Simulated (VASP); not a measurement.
A run of VASP 6.6.1:

INCAR

```
ALGO = Normal
EDIFF = 1E-6
ENCUT = 520
ISIF = 2
ISMEAR = -1
LASPH = True
LCHARG = False
LMAXMIX = 4
LMIXTAU = True
LREAL = False
LWAVE = False
METAGGA = R2SCAN
NELM = 100
PREC = Accurate
SIGMA = 0.05
```

The input KPOINTS:

```
k-points
0
Gamma
  5 5 5
```

POSCAR

```
BW2
1.0
   -2.7840000000      2.7840000000      2.3720000000
    2.7840000000     -2.7840000000      2.3720000000
    2.7840000000      2.7840000000     -2.3720000000
W B
4 2
Direct
    0.8308000000      0.6692000000      0.5000000000
    0.3308000000      0.8308000000      0.1616000000
    0.1692000000      0.3308000000      0.5000000000
    0.6692000000      0.1692000000      0.8384000000
    0.7500000000      0.7500000000      0.0000000000
    0.2500000000      0.2500000000      0.0000000000
```

Contents of KPOINTS_OPT:

```
path GXMGZPNZ1M,XP
15
line-mode
reciprocal
 0.0000000000  0.0000000000  0.0000000000  G
 0.0000000000  0.0000000000  0.5000000000  X

 0.0000000000  0.0000000000  0.5000000000  X
-0.5000000000  0.5000000000  0.5000000000  M

-0.5000000000  0.5000000000  0.5000000000  M
 0.0000000000  0.0000000000  0.0000000000  G

 0.0000000000  0.0000000000  0.0000000000  G
 0.4314808966  0.4314808966 -0.4314808966  Z

 0.4314808966  0.4314808966 -0.4314808966  Z
 0.2500000000  0.2500000000  0.2500000000  P

 0.2500000000  0.2500000000  0.2500000000  P
 0.0000000000  0.5000000000  0.0000000000  N

 0.0000000000  0.5000000000  0.0000000000  N
-0.4314808966  0.5685191034  0.4314808966  Z1

-0.4314808966  0.5685191034  0.4314808966  Z1
-0.5000000000  0.5000000000  0.5000000000  M

 0.0000000000  0.0000000000  0.5000000000  X
 0.2500000000  0.2500000000  0.2500000000  P
```

Potentials or basis: VASP PAW PBE potentials, release 64 (W_sv, B).

Launch:

```console
$ cat potpaw_PBE.64/W_sv/POTCAR potpaw_PBE.64/B/POTCAR > POTCAR
$ mpirun -np 1 vasp_std > vasp.out
```

Hardware: 1 thread of Intel(R) Xeon(R) Platinum 8488C (Sapphire Rapids), with other jobs on the host.

Problem. How long does it take, and how much memory?

Solution. Wall time 16 min on 1 thread of Intel(R) Xeon(R) Platinum 8488C (Sapphire Rapids) (shared host), peak memory 0.23 GiB. Counts: scf iterations 92, k points 18.
